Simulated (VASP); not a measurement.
YSb, 2 atoms in the cell. It takes space group Fm-3m (No. 225, cubic). The conventional cell has a = 6.190 Å, b = 6.190 Å, c = 6.190 Å, α = 90.00°, β = 90.00°, γ = 90.00°. Around Sb (site symmetry m-3m) lie 6 Y at 3.10 Å. Around Y (site symmetry m-3m) lie 6 Sb at 3.10 Å. 

- Program: VASP 6.6.1
- Task: relaxation of cell and atoms
- Functional: PW91
- Potentials or basis: VASP PAW PBE potentials, release 64 (Sb, Y_sv)
- Cutoff: 600 eV
- k mesh: 8 × 8 × 8
- Occupations: fermi-dirac, width 0.05 eV
- Spin: no spin polarisation
- Further INCAR settings: ALGO = Fast; EDIFF = 1e-06; IBRION = 2; EDIFFG = -0.01; NSW = 60; ISIF = 3

Potentials or basis: VASP PAW PBE potentials, release 64 (Sb, Y_sv).

Command:

```console
$ cat potpaw_PBE.64/Sb/POTCAR potpaw_PBE.64/Y_sv/POTCAR > POTCAR
$ mpirun -np 1 vasp_std > vasp.out
```

Hardware: 1 thread of Intel(R) Xeon(R) Platinum 8259CL CPU @ 2.50GHz (Skylake/Cascade Lake) (shared host).

Question: How long does it take, and how much memory?

Answer: Run time: 2.8 min on 1 thread of Intel(R) Xeon(R) Platinum 8259CL CPU @ 2.50GHz (Skylake/Cascade Lake), with other jobs on the host, peak memory 0.25 GiB. Counts: scf iterations 62, k points 29, ion steps 5.
